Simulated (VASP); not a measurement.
## LiPb: single point with PBE

Crystal: LiPb.

```xyz
2
Lattice="3.5220 0.0000 0.0000 0.0000 3.5220 0.0000 0.0000 0.0000 3.5220" Properties=species:S:1:pos:R:3 pbc="T T T"
Li    1.7610    1.7610    1.7610
Pb    0.0000    0.0000    0.0000
```

```
Program             : VASP 6.6.1
Task                : single point
Functional          : PBE
Potentials or basis : VASP PAW PBE potentials, release 64 (Li_sv, Pb_d)
Cutoff              : 520 eV
k mesh              : 4 × 4 × 4, shifted
Occupations         : fermi-dirac, width 0.05 eV
Spin                : no spin polarisation
```

```
Band gap on the k mesh : none (metal or under the smearing width)
```

Levels at points of the mesh, in eV from the Fermi level:
```csv
k point,band 4,band 5,band 6,band 7,band 8,band 9,band 10,band 11,band 12,band 13
"(0.12, 0.12, 0.12)",-16.86,-16.86,-16.86,-10.29,0.88,0.88,0.99,7.12,8.38,8.38
```

It took 3.7 s on 1 thread of Intel(R) Xeon(R) Platinum 8488C (Sapphire Rapids), with other jobs on the host, peak memory 0.15 GiB.

Caveat: the k mesh is coarse (spacing up to 0.45 Å⁻¹), so the values aren't converged. Spin-orbit coupling is left out, which matters for the levels of Pb.
